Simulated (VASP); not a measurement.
# Native point defects of Nb3B4

Wanted: a map of the native defects of Nb3B4, all in one supercell and at one level. The start is a cell from a database of measured crystal structures.

Method: PBEsol; plane waves and PAW (Nb_pv, B), in VASP 6.6.1.

Report form: the programs' logs are mostly left out.

### Step 1. Starting point

It takes space group Immm (No. 71, orthorhombic). The conventional cell has a = 3.137 Å, b = 3.305 Å, c = 14.820 Å, α = 90.00°, β = 90.00°, γ = 90.00°. Nearest to Nb lie 12 B at 2.42 to 2.47 Å. Nearest to Nb lie 7 B at 2.42 to 2.90 Å. B has 2 B at 1.86 Å and 7 Nb at 2.42 to 2.90 Å nearest. Nearest to B lie 3 B at 1.66 to 1.86 Å and 6 Nb at 2.42 to 2.47 Å. Farther neighbours are not listed.

Structure file:

```xyz
7
Lattice="-1.5685 1.6525 7.4100 1.5685 -1.6525 7.4100 1.5685 1.6525 -7.4100" Properties=species:S:1:pos:R:3 pbc="T T T"
Nb    1.5685    0.0000    0.0000
Nb    0.0000    0.0000   12.1524
Nb    0.0000    0.0000    2.6676
B     0.0000    0.0000    9.2477
B     0.0000    0.0000    5.5723
B     0.0000    1.6525    0.8299
B     1.5685    0.0000    6.5801
```

### Step 2. The host at zero pressure

First cell and atoms are relaxed at a raised cutoff, so that later runs start from this functional's own cell.

Contents of INCAR:

```
SYSTEM = Nb3B4
PREC = Accurate
ENCUT = 420
EDIFF = 1E-06
NELM = 120
ISMEAR = 0
SIGMA = 0.05
LREAL = .FALSE.
ALGO = Normal
GGA = PS
NBANDS = 29
LASPH = .TRUE.
LORBIT = 11
LWAVE = .FALSE.
LCHARG = .FALSE.
KPAR = 8
IBRION = 2
NSW = 40
ISIF = 3
EDIFFG = -0.02
POTIM = 0.4
```

Contents of POSCAR:

```
Nb3B4
1.0
   -1.5685000000      1.6525000000      7.4100000000
    1.5685000000     -1.6525000000      7.4100000000
    1.5685000000      1.6525000000     -7.4100000000
Nb B
3 4
Direct
    0.0000000000      0.5000000000      0.5000000000
    0.8200000000      0.8200000000      0.0000000000
    0.1800000000      0.1800000000      0.0000000000
    0.6240000000      0.6240000000      0.0000000000
    0.3760000000      0.3760000000      0.0000000000
    0.5560000000      0.0560000000      0.5000000000
    0.4440000000      0.9440000000      0.5000000000
```

Contents of KPOINTS:

```
Automatic mesh
0
Gamma
8 8 8
0 0 0
```

PAW data sets: Nb_pv and B (PBE family, release 64).

Launch:

```
> mpirun -np 8 vasp_std
```

Elapsed: 10 min, on 8 MPI ranks of Intel Xeon 6975P-C (Granite Rapids), shared host; peak memory 4.3 GiB.

This run has no spin polarisation. Its electron count is odd, so without a moment it is a metal by construction. The PAW data sets were made with PBE, which is usual practice but a small mismatch for other functionals. The run keeps the 8 symmetry operations of its start, so it cannot find a distortion of lower symmetry.

Relaxation path:

```tsv
step	energy less that of the first step (eV)	largest force (eV/Å)	pressure (GPa)	volume (Å³)
1	0.0000	2.7338	-10.29	76.83
2	-0.4085	1.2626	11.13	70.71
3	-0.4354	1.1065	6.07	71.89
4	-0.6106	0.7496	-1.35	73.30
5	-0.6125	0.7276	-2.10	73.46
6	-0.6623	0.3476	0.36	72.68
7	-0.6654	0.3522	1.21	72.44
8	-0.6773	0.1134	-0.90	72.98
9	-0.6774	0.1171	-0.89	72.97
10	-0.6777	0.0616	0.85	72.55
11	-0.6785	0.0192	0.09	72.74
```

```tsv
conventional cell, symmetrised	before	after	change
a (Å)	3.137	3.141	+0.1 %
b (Å)	3.305	3.290	-0.5 %
c (Å)	14.820	14.080	-5.0 %
volume (Å³/atom)	10.98	10.39	-5.3 %
```

The atoms that moved most (Å, as changes of fractional coordinates times the final cell):

```tsv
atom	dx	dy	dz	length
B4	0.000	0.000	0.120	0.120
B5	0.000	0.000	-0.120	0.120
B7	0.000	0.000	-0.116	0.116
B6	0.000	0.000	0.116	0.116
Nb2	0.000	0.000	-0.074	0.074
Nb3	0.000	0.000	0.074	0.074
```

The relaxed structure:

```xyz
7
Lattice="-1.5704 1.6448 7.0400 1.5704 -1.6448 7.0400 1.5704 1.6448 -7.0400" Properties=species:S:1:pos:R:3 pbc="T T T"
Nb    1.5704    0.0000    0.0000
Nb    0.0000    0.0000   11.4720
Nb    0.0000    0.0000    2.6080
B     0.0000    0.0000    8.9058
B     0.0000    0.0000    5.1743
B     0.0000    1.6448    0.9049
B     1.5704    0.0000    6.1351
```

Numbers from this step:

```yaml
electronic_cycles: 92
electrons: 45
free_energy_toten: -66.3365 eV
energy_at_zero_smearing: -66.3344 eV
fermi_energy: 7.384 eV
labelled_metallic_from_the_levels_on_this_mesh: yes
```

The run ended after 11 ionic steps, 0.678 eV below its first step, once forces and stress met EDIFFG = -0.02.

An edge changed by 5 % against the database cell.

### Step 3. Relax the host again, on a new basis

The volume changed by more than 5 %, so the plane waves of the start no longer fit; a second relaxation removes that error.

Edit INCAR of step 2 so:

```diff
@@ -17,3 +17,3 @@
 IBRION = 2
-NSW = 40
+NSW = 30
 ISIF = 3
```

Contents of POSCAR:

```
Nb3B4
1.0
   -1.5704016578      1.6448005173      7.0400340583
    1.5704016578     -1.6448005173      7.0400340583
    1.5704016578      1.6448005173     -7.0400340583
Nb B
3 4
Direct
    0.0000000000      0.5000000000      0.5000000000
    0.8147708050      0.8147708050      0.0000000000
    0.1852291950      0.1852291950      0.0000000000
    0.6325119746      0.6325119746      0.0000000000
    0.3674880254      0.3674880254      0.0000000000
    0.5642702664      0.0642702664      0.5000000000
    0.4357297336      0.9357297336      0.5000000000
```

KPOINTS is that of step 2.

Launch:

```
> mpirun -np 8 vasp_std
```

The job ended after 64 s (8 MPI ranks; peak memory 3.4 GiB; 8.1 min of CPU time).

Little changed from the start: no atom moved by 0.005 Å and no cell edge by 0.1 %.

Numbers from this step:

```
electronic cycles       : 14
free energy (TOTEN)     : -66.3349 eV
energy at zero smearing : -66.3328 eV
```

The start already met the threshold, so nothing moved.

### Step 4. The supercell without the defect

System of this step: Nb3B4. The cell holds 42 atoms: 18 Nb and 24 B. Cell: a = 21.242 Å, b = 22.195 Å, c = 7.398 Å, α = 155.5°, β = 160.8°, γ = 24.0°. It derives from Nb3B4.

The same cell, mesh and cutoff without the defect give the energy to subtract and, in a gapped host, the band edges to count from, so that most errors cancel.

Contents of INCAR:

```
SYSTEM = Nb3B4
PREC = Normal
ENCUT = 320
EDIFF = 1E-05
NELM = 120
ISMEAR = 1
SIGMA = 0.2
LREAL = Auto
ALGO = Fast
GGA = PS
LASPH = .TRUE.
LORBIT = 11
LWAVE = .FALSE.
LCHARG = .FALSE.
KPAR = 4
NCORE = 2
```

Contents of POSCAR:

```
Nb3B4
1.0
   -1.5704016578      1.6448005173     21.1201021749
    4.7112049734     -4.9344015519     21.1201021749
    1.5704016578      1.6448005173     -7.0400340583
Nb B
18 24
Direct
    0.0000000000      0.1666666667      0.5000000000
    0.0000000000      0.5000000000      0.5000000000
    0.0000000000      0.8333333333      0.5000000000
    0.5000000000      0.3333333333      0.5000000000
    0.5000000000      0.6666666667      0.5000000000
    0.5000000000      0.0000000000      0.5000000000
    0.4073854025      0.1357951342      0.0000000000
    0.4073854025      0.4691284675      0.0000000000
    0.4073854025      0.8024618008      0.0000000000
    0.9073854025      0.3024618008      0.0000000000
    0.9073854025      0.6357951342      0.0000000000
    0.9073854025      0.9691284675      0.0000000000
    0.0926145975      0.0308715325      0.0000000000
    0.0926145975      0.3642048658      0.0000000000
    0.0926145975      0.6975381992      0.0000000000
    0.5926145975      0.1975381992      0.0000000000
    0.5926145975      0.5308715325      0.0000000000
    0.5926145975      0.8642048658      0.0000000000
    0.3162559873      0.1054186624      0.0000000000
    0.3162559873      0.4387519958      0.0000000000
    0.3162559873      0.7720853291      0.0000000000
    0.8162559873      0.2720853291      0.0000000000
    0.8162559873      0.6054186624      0.0000000000
    0.8162559873      0.9387519958      0.0000000000
    0.1837440127      0.0612480042      0.0000000000
    0.1837440127      0.3945813376      0.0000000000
    0.1837440127      0.7279146709      0.0000000000
    0.6837440127      0.2279146709      0.0000000000
    0.6837440127      0.5612480042      0.0000000000
    0.6837440127      0.8945813376      0.0000000000
    0.2821351332      0.9273783777      0.5000000000
    0.2821351332      0.2607117111      0.5000000000
    0.2821351332      0.5940450444      0.5000000000
    0.7821351332      0.0940450444      0.5000000000
    0.7821351332      0.4273783777      0.5000000000
    0.7821351332      0.7607117111      0.5000000000
    0.2178648668      0.2392882889      0.5000000000
    0.2178648668      0.5726216223      0.5000000000
    0.2178648668      0.9059549556      0.5000000000
    0.7178648668      0.4059549556      0.5000000000
    0.7178648668      0.7392882889      0.5000000000
    0.7178648668      0.0726216223      0.5000000000
```

Contents of KPOINTS:

```
Automatic mesh
0
Gamma
4 3 10
0 0 0
```

Launch:

```
> mpirun -np 8 vasp_std
```

The job ended after 26 min (8 MPI ranks).

The run was stopped at its time limit, so it gives no result of its own.

### Step 5. What came out

| Item | Value |
| --- | --- |
| result | none |

**Reading.** The session ends without its result: «perfect supercell» met its time limit.

[Lines on the potential files, build, host, timing and source positions are cut from VASP's logs without a mark.]

[Logs are printed without paths, hosts, clocks, repeated set-up lines and the standing remarks that a program may print on its own settings, such as how far it seeks lower states.]

[Hosts, paths, dates, database ids (printed as entryN), source tags and the programs' standing remarks are cut or masked in the printed files.]

[In band tables of VASP the shares of atoms and orbitals are scaled to a sum of 1 inside the atoms' spheres.]

[Runs that stopped without an error message from VASP are left out.]
